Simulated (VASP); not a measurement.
# AlAg (P-6m2) in VASP: single point with r2SCAN+D4

Aim: the single point of AlAg with r2SCAN+D4.

Program: VASP 6.6.1. These are calculated values, not measurements. Logs are shortened: lines on timing, memory, paths and dates and some standing lists are left out, and cuts for length are marked.

### Step 1. The cell of the first run

It takes space group P-6m2 (No. 187, hexagonal). The conventional cell has a = 2.926 Å, b = 2.926 Å, c = 4.428 Å, α = 90.00°, β = 90.00°, γ = 120.00°. Al (site symmetry -6m2) has 6 Ag at 2.78 Å and 6 Al at 2.93 Å within 3.7 Å. Within 3.7 Å of Ag (site symmetry -6m2) lie 6 Al at 2.78 Å and 6 Ag at 2.93 Å.

### Step 2. Single point, r2SCAN+D4

Contents of POSCAR:

```
AlAg
1.0
    2.9263870000      0.0000000000      0.0000000000
   -1.4631930000      2.5343250000      0.0000000000
    0.0000000000      0.0000000000      4.4276040000
Al Ag
1 1
Direct
    0.0000000000      0.0000000000      0.5000000000
    0.6666666667      0.3333333333      0.0000000000
```

Contents of INCAR.step1:

```
PREC     = Accurate       # precision mode
ENCUT    = 550            # plane-wave cutoff, eV
ISMEAR   = 1              # smearing method
SIGMA    = 0.1            # smearing width, eV
LREAL    = F              # projectors in reciprocal space
LASPH    = T              # aspherical terms in the spheres
NELM     = 120            # most SCF steps
NBANDS   = 14             # bands
GGA      = PE             # functional
ALGO     = Normal         # electronic algorithm
EDIFF    = 1E-5           # SCF threshold, eV
LWAVE    = T              # write WAVECAR
LCHARG   = F              # write CHGCAR
GGA_COMPAT= F
```

Contents of INCAR.step2:

```
PREC     = Accurate       # precision mode
ENCUT    = 550            # plane-wave cutoff, eV
EDIFF    = 1E-6           # SCF threshold, eV
ISMEAR   = 1              # smearing method
SIGMA    = 0.1            # smearing width, eV
LREAL    = F              # projectors in reciprocal space
LASPH    = T              # aspherical terms in the spheres
NELM     = 120            # most SCF steps
ALGO     = Normal         # electronic algorithm
ISIF     = 2              # what is computed and relaxed
LWAVE    = F              # write WAVECAR
LCHARG   = F              # write CHGCAR
METAGGA  = R2SCAN         # meta-GGA
LMIXTAU  = T            
IVDW     = 13             # dispersion correction
VDW_S6   = 1.0          
VDW_S8   = 0.6018749    
VDW_A1   = 0.51559235   
VDW_A2   = 5.77342911   
NBANDS   = 14             # bands
ISTART   = 1            
GGA_COMPAT= F
```

Contents of KPOINTS:

```
regular mesh
0
Gamma
  8 8 4
```

Potentials or basis: VASP PAW PBE potentials, release 64 (Al, Ag).

Command:

```console
$ cat potpaw_PBE.64/Al/POTCAR potpaw_PBE.64/Ag/POTCAR > POTCAR
$ cp INCAR.step1 INCAR
$ mpirun -np 1 vasp_std > vasp.out
$ cp INCAR.step2 INCAR
$ mpirun -np 1 vasp_std > vasp.out
```

OUTCAR:

```text
PREC = Accurate
   ENCUT = 550
   EDIFF = 1E-6
   ISMEAR = 1
   LREAL = F
   LASPH = T
   NELM = 120
   ISIF = 2
   METAGGA = R2SCAN
   IVDW = 13
   ISTART = 1

 ion  position               nearest neighbor table
   1  0.000  0.000  0.500-   2 2.78   2 2.78   2 2.78   2 2.78   2 2.78   2 2.78
   2  0.667  0.333  0.000-   1 2.78   1 2.78   1 2.78   1 2.78   1 2.78   1 2.78

  LATTYP: Found a hexagonal cell.
 ALAT       =     2.9263870000
 C/A-ratio  =     1.5129933259

  Lattice vectors:

 A1 = (   2.9263870000,   0.0000000000,   0.0000000000)
 A2 = (  -1.4631930000,   2.5343250000,   0.0000000000)
 A3 = (   0.0000000000,   0.0000000000,   4.4276040000)

Analysis of symmetry for initial positions (statically):
=====================================================================
 Subroutine PRICEL returns:
 Original cell was already a primitive cell.

 Routine SETGRP: Setting up the symmetry group for a
 hexagonal supercell.

 Subroutine GETGRP returns: Found 12 space group operations
 (whereof 12 operations were pure point group operations)
 out of a pool of 24 trial point group operations.

The static configuration has the point symmetry D_3h.

Analysis of symmetry for dynamics (positions and initial velocities):
=====================================================================
 Subroutine PRICEL returns:
 Original cell was already a primitive cell.

 Routine SETGRP: Setting up the symmetry group for a
 hexagonal supercell.

 Subroutine GETGRP returns: Found 12 space group operations
 (whereof 12 operations were pure point group operations)
 out of a pool of 24 trial point group operations.

The dynamic configuration has the point symmetry D_3h.

 Subroutine INISYM returns: Found 12 space group operations
 (whereof 12 operations are pure point group operations),
 and found     1 'primitive' translations

----------------------------------------------------------------------------------------

                                     Primitive cell

  volume of cell :      32.8370

  direct lattice vectors                    reciprocal lattice vectors
     2.926387000  0.000000000  0.000000000     0.341718303  0.197291125  0.000000000
    -1.463193000  2.534325000  0.000000000     0.000000000  0.394582384  0.000000000
     0.000000000  0.000000000  4.427604000     0.000000000  0.000000000  0.225855790

  length of vectors
     2.926387000  2.926386331  4.427604000     0.394582294  0.394582384  0.225855790

  position of ions in fractional coordinates (direct lattice)
     0.000000000  0.000000000  0.500000000
     0.666666667  0.333333333  0.000000000

  ion indices of the primitive-cell ions
   primitive index   ion index
                 1           1
                 2           2

----------------------------------------------------------------------------------------

 KPOINTS: regular mesh

Automatic generation of k-mesh.
 Grid dimensions read from file:
 generate k-points for:    8    8    4

 Generating k-lattice:

  Cartesian coordinates                     Fractional coordinates (reciprocal lattice)
     0.042714788  0.024661391  0.000000000     0.125000000  0.000000000  0.000000000
     0.000000000  0.049322798  0.000000000     0.000000000  0.125000000  0.000000000
     0.000000000  0.000000000  0.056463948     0.000000000  0.000000000  0.250000000

  Length of vectors
     0.049322787  0.049322798  0.056463948

  Shift w.r.t. Gamma in fractional coordinates (k-lattice)
     0.000000000  0.000000000  0.000000000

 Subroutine IBZKPT returns following result:
 ===========================================

 Found     30 irreducible k-points:

 Following reciprocal coordinates:
            Coordinates               Weight
  0.000000  0.000000  0.000000      1.000000
  0.125000  0.000000  0.000000      6.000000
  0.250000  0.000000  0.000000      6.000000
  0.375000  0.000000  0.000000      6.000000
  0.500000  0.000000  0.000000      3.000000
  0.125000  0.125000  0.000000      6.000000
[... 16 lines left out ...]
  0.250000  0.000000  0.500000      6.000000
  0.375000  0.000000  0.500000      6.000000
 [... further k-points ...]
   k-points           NKPTS =     30   k-points in BZ     NKDIM =     30   number of bands    NBANDS=     14
   number of dos      NEDOS =    301   number of ions     NIONS =      2
   total plane-waves  NPLWV =  20736
   dimension x,y,z NGX =    24 NGY =   24 NGZ =   36
   dimension x,y,z NGXF=    48 NGYF=   48 NGZF=   72
   ions per type =               1   1
   NGX,Y,Z   is equivalent  to a cutoff of  13.63, 13.63, 13.52 a.u.
   NGXF,Y,Z  is equivalent  to a cutoff of  27.27, 27.27, 27.03 a.u.
 SYSTEM =  unknown system
   PREC   = accura    normal or accurate (medium, high low for compatibility)
   ISTART =      1    job   : 0-new  1-cont  2-samecut
   ICHARG =      0    charge: 1-file 2-atom 10-const
   ISPIN  =      1    spin polarized calculation?
   LNONCOLLINEAR =      F non collinear calculations
   LSORBIT =      F    spin-orbit coupling
   LASPH  =      T    aspherical Exc in radial PAW
   ENCUT  =  550.0 eV  40.42 Ry    6.36 a.u.   5.60  5.60  8.47*2*pi/ulx,y,z
   NELM   =    120;   NELMIN=  2; NELMDL=  0     # of ELM steps
   EDIFF  = 0.1E-05   stopping-criterion for ELM
   LREAL  =      F    real-space projection
   EDIFFG = 0.1E-04   stopping-criterion for IOM
   NSW    =      0    number of steps for IOM
   IBRION =     -1    ionic relax: 0-MD 1-quasi-New 2-CG
   NFREE  =      0    steps in history (QN), initial steepest desc. (CG)
   ISIF   =      2    stress and relaxation
   ISYM   =      2    0-nonsym 1-usesym 2-fastsym
   POTIM  = 0.5000    time-step for ionic-motion
   TEBEG  =    0.0;   TEEND  =   0.0 temperature during run
   PSTRESS=    0.0 pullay stress
   NELECT =      14.0000    total number of electrons
   NUPDOWN=      -1.0000    fix difference up-down
   EMIN   =  10.00;   EMAX   =-10.00  energy-range for DOS
   EFERMI =   0.00;   METHOD = LEGACY
   ISMEAR =     1;   SIGMA  =   0.10  broadening in eV -4-tet -1-fermi 0-gaus
   EFERMI_NEDOS =   21; number of points for ismear=-14 and -15
   IALGO  =     38    algorithm
   IMIX   =      4    mixing-type and parameters
     AMIX     =   0.40;   BMIX     =  1.00
     AMIX_MAG =   1.60;   BMIX_MAG =  1.00
  volume/ion in A,a.u.               =      16.42       110.80
  Fermi-wavevector in a.u.,A,eV,Ry     =   1.232149  2.328424 20.656245  1.518191
  Thomas-Fermi vector in A             =   2.366931
   LORBIT       =      0    0 simple, 1 ext, 2 COOP (PROOUT), +10 PAW based schemes
   METAGGA = R2SCAN    functional components
   LHFCALC =     F    Hartree Fock is set to
   AEXX    =    0.0000 exact exchange contribution
   IVDW    =    13    specifies the selected vdW correction
   LEPSILON=     F    determine dielectric tensor
   LRPA    =     F    only Hartree local field effects (RPA)
 non-spin polarized calculation
 Methfessel and Paxton  Order N= 1 SIGMA  =   0.10
  energy-cutoff  :      550.00
  volume of cell :       32.84
 maximum number of plane-waves:      1000
 NGX is ok and might be reduce to    24
   NGX = 11   NGY = 11   NGZ = 17

 number of electron      14.0000006 magnetization

 Free energy of the ion-electron system (eV)
  ---------------------------------------------------
  ext. energy  EPLUGINS =         0.00000000
  ---------------------------------------------------
  free energy    TOTEN  =       -28.14535835 eV

  energy without entropy =      -28.14519584  energy(sigma->0) =      -28.14530418

 E-fermi :   9.4426     XC(G=0): -12.1971

 val. band max:        9.4159789502   @ k =   0.0000   0.0000   0.0000
 cond. band min:       9.4495570095   @ k =   0.3750   0.2500   0.0000
 fundamental gap:      0.0335780594
 Fermi energy:         9.4426316291

 k-point     1 :       0.0000    0.0000    0.0000
  band No.  band energies     occupation
      1      -1.9579      2.00000
      2       1.8338      2.00000
      3       3.0704      2.00000
      4       3.0704      2.00000
      5       3.8928      2.00000
      6       3.8928      2.00000
      7       5.9924      2.00000
      8       9.4160      1.43383
      9      20.6925      0.00000
     10      20.6925      0.00000
     11      21.7467      0.00000
     12      21.7467      0.00000
     13      22.4159      0.00000
     14      25.6406      0.00000

 k-point     2 :       0.1250    0.0000    0.0000
  band No.  band energies     occupation
      1      -1.5736      2.00000
      2       2.0534      2.00000
      3       2.9570      2.00000
      4       3.2781      2.00000
      5       3.3797      2.00000
      6       3.8433      2.00000
      7       6.8277      2.00000
      8       9.6242     -0.02768
      9      17.0015      0.00000
     10      18.7849      0.00000
     11      20.7214      0.00000
     12      23.6576      0.00000
     13      24.2389      0.00000
     14      24.6819      0.00000

 k-point     3 :       0.2500    0.0000    0.0000
  band No.  band energies     occupation
      1      -0.4809      2.00000
      2       2.2399      2.00000
      3       2.6681      2.00000
      4       3.1023      2.00000
      5       3.7258      2.00000
      6       3.8155      2.00000
      7       8.4997      2.00000
      8      10.2728     -0.00000
      9      12.7777      0.00000
     10      17.0103      0.00000
     11      19.4303      0.00000
     12      20.0792      0.00000
     13      23.2924      0.00000
     14      25.4087      0.00000
[... 324 lines left out ...]
 k-point    23 :       0.2500    0.0000    0.5000
  band No.  band energies     occupation
      1       0.4860      2.00000
      2       2.0321      2.00000
      3       3.0416      2.00000
      4       3.3811      2.00000
      5       3.6772      2.00000
      6       3.8090      2.00000
      7       3.8198      2.00000
      8      13.4547      0.00000
      9      17.1009      0.00000
     10      17.5213      0.00000
     11      18.3122      0.00000
     12      19.7885      0.00000
     13      20.6815      0.00000
     14      21.5295      0.00000

 k-point    24 :       0.3750    0.0000    0.5000
  band No.  band energies     occupation
      1       1.1608      2.00000
      2       1.8722      2.00000
      3       3.3193      2.00000
      4       3.5529      2.00000
      5       4.3835      2.00000
      6       4.4187      2.00000
      7       5.4128      2.00000
      8      10.0677     -0.00000
      9      12.9712      0.00000
     10      17.4123      0.00000
     11      17.5068      0.00000
     12      19.8644      0.00000
     13      20.3921      0.00000
     14      21.9936      0.00000

 [... further k-points ...]

------------------------ aborting loop because EDIFF is reached ----------------------------------------

  DFT-D4 for vdW energy calculation

  Edisp (eV):   -0.31809

  FORCE on cell =-STRESS in cart. coord.  units (eV):
  Direction    XX          YY          ZZ          XY          YZ          ZX
  --------------------------------------------------------------------------------------
  -------------------------------------------------------------------------------------
  Total      -0.27477    -0.27477    -0.14567    -0.00000     0.00000     0.00000
  in kB     -13.40653   -13.40652    -7.10770    -0.00000     0.00000     0.00000
  external pressure =      -11.31 kB  Pullay stress =        0.00 kB

 VOLUME and BASIS-vectors are now :
 -----------------------------------------------------------------------------
  energy-cutoff  :      550.00
  volume of cell :       32.84
      direct lattice vectors                 reciprocal lattice vectors
     2.926387000  0.000000000  0.000000000     0.341718303  0.197291125  0.000000000
    -1.463193000  2.534325000  0.000000000     0.000000000  0.394582384  0.000000000
     0.000000000  0.000000000  4.427604000     0.000000000  0.000000000  0.225855790

 POSITION                                       TOTAL-FORCE (eV/Angst)
 -----------------------------------------------------------------------------------
      0.00000      0.00000      2.21380         0.000000      0.000000      0.000000
      1.46319      0.84477      0.00000        -0.000000     -0.000000      0.000000
 -----------------------------------------------------------------------------------
    total drift:                               -0.000002     -0.000002      0.000000

  FREE ENERGIE OF THE ION-ELECTRON SYSTEM (eV)
  ---------------------------------------------------
  free  energy   TOTEN  =       -28.4634440394 eV

  energy  without entropy=      -28.4632815291  energy(sigma->0) =      -28.46338987
```

It took 58 s on 1 thread of AMD EPYC 7R43 (Zen 3), shared host; peak memory 0.14 GiB.

What came out:

- Free energy: -28.4634 eV
- Pressure: -1.1 GPa
- Band gap on the k mesh: zero (bands 7 and 8 overlap by 1.58 eV)
- Dispersion energy per atom: -0.159 eV

Caveat: the PAW data sets were made with another functional, which shifts forces and pressure a little.
